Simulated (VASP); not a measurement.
A calculation with VASP 6.6.1 of CeMg6W (ASE script, Cartesian positions):

File run.py:

```python
from ase.calculators.vasp import Vasp
from ase.dft.bandgap import bandgap
from ase.io import read

atoms = read('CeMg6W.xyz')
atoms.set_initial_magnetic_moments([0.0, 1.0, 0.0, 0.0, 0.0, 0.0, 0.0, 0.0])
calc = Vasp(
    directory='calc',
    xc='pbe',
    pp='PBE',
    setups={'base': 'minimal', 'W': '_sv'},
    prec='Accurate',
    encut=520,
    ediff=1e-06,
    ismear=0,
    sigma=0.02,
    lreal=False,
    lasph=True,
    nelm=150,
    algo='Fast',
    isif=2,
    lwave=False,
    lcharg=False,
    ispin=2,
    lorbit=11,
    lmaxmix=6,
    kpts=[6, 5, 5],
    gamma=True,
    nbands=33,
)
atoms.calc = calc

print('energy (eV):', atoms.get_potential_energy())
print('free energy (eV):', atoms.get_potential_energy(force_consistent=True))
print('forces (eV/A):')
print(atoms.get_forces())
print('stress (eV/A^3, Voigt):', atoms.get_stress())
print('Fermi level (eV):', calc.get_fermi_level())
print('moment (muB):', atoms.get_magnetic_moment())
print('site moments (muB):', atoms.get_magnetic_moments())
gap, top, bottom = bandgap(calc)
print('band gap (eV):', gap, 'from (spin, k, band)', top, 'to', bottom)
```

Contents of CeMg6W.xyz:

```xyz
8
Lattice="4.8596700000 0.0000000000 0.0000000000 0.0000000000 3.1842285000 5.7595695000 0.0000000000 -3.1842285000 5.7595695000" Properties=species:S:1:pos:R:3 pbc="T T T"
W      2.4298350000      0.0000000000      8.0368111272
Ce     0.0000000000      0.0000000000      9.2043564988
Mg     2.4298350000      0.0000000000      1.9929607958
Mg     2.4298350000     -1.5684745376      4.9034670895
Mg     2.4298350000      1.5684745376      4.9034670895
Mg     0.0000000000      0.0000000000      3.8657539336
Mg     0.0000000000     -1.5518847071      6.5848697328
Mg     0.0000000000      1.5518847071      6.5848697328
```

Potentials or basis: VASP PAW PBE potentials, release 64 (W_sv, Ce, Mg).

The run is started by

```console
$ python run.py
```

The cell comes from a database or a generator and needn't be the stable form of this composition.

Question: Write the same calculation in another form: native input, structure from a POSCAR.

Answer: As run:

The input INCAR:

```
PREC = Accurate ; ENCUT = 520
EDIFF = 1E-6 ; ISMEAR = 0
SIGMA = 0.02 ; LREAL = F
LASPH = T ; NELM = 100
ALGO = Fast ; ISIF = 2
LWAVE = F ; LCHARG = F
ISPIN = 2 ; MAGMOM = 0 1 0 0 0 0 0 0
LORBIT = 11 ; LMAXMIX = 6
GGA = PE ; NBANDS = 33
```

Contents of KPOINTS:

```
Automatic mesh
0
Gamma
  6 5 5
```

POSCAR

```
CeMg6W
1.0
    4.8596700000      0.0000000000      0.0000000000
    0.0000000000      3.1842285000      5.7595695000
    0.0000000000     -3.1842285000      5.7595695000
W Ce Mg
1 1 6
Direct
    0.5000000000      0.6976920000      0.6976920000
    0.0000000000      0.7990490000      0.7990490000
    0.5000000000      0.1730130000      0.1730130000
    0.5000000000      0.1793920000      0.6719680000
    0.5000000000      0.6719680000      0.1793920000
    0.0000000000      0.3355940000      0.3355940000
    0.0000000000      0.3279630000      0.8153290000
    0.0000000000      0.8153290000      0.3279630000
```

Potentials or basis: VASP PAW PBE potentials, release 64 (W_sv, Ce, Mg).

Command:

```console
$ cat potpaw_PBE.64/W_sv/POTCAR potpaw_PBE.64/Ce/POTCAR potpaw_PBE.64/Mg/POTCAR > POTCAR
$ mpirun -np 1 vasp_std > vasp.out
```

Both were run:

|  | ASE script, Cartesian positions | native input, structure from a POSCAR |
| --- | --- | --- |
| Pressure | 0.0 GPa | 0.0 GPa |
| Largest force | 0.103 eV/Å | 0.103 eV/Å |
| Band gap on the k mesh | none (metal or under the smearing width) | none (metal or under the smearing width) |
| Net moment | 0.01 μB per cell | 0.01 μB per cell |
| Valence electrons inside the program's atomic spheres | W 11.92; Ce 9.96; Mg 0.34, 0.37, 0.38 | W 11.92; Ce 9.96; Mg 0.34, 0.37, 0.38 |

Keys that steer only the numerical path or the files written may differ.

Caveat: the magnetic or orbital state may not be the lowest; without U or exact exchange the f levels are misplaced, which can close gaps and shift moments and volumes.

Of two timed runs behind this (PBE single point; inputs of 8 atoms), the shorter needed 36 min of wall time and the longer 37 min, on one MPI rank of Intel Xeon Platinum 8375C (Ice Lake). The hosts were shared, so the times are rough.
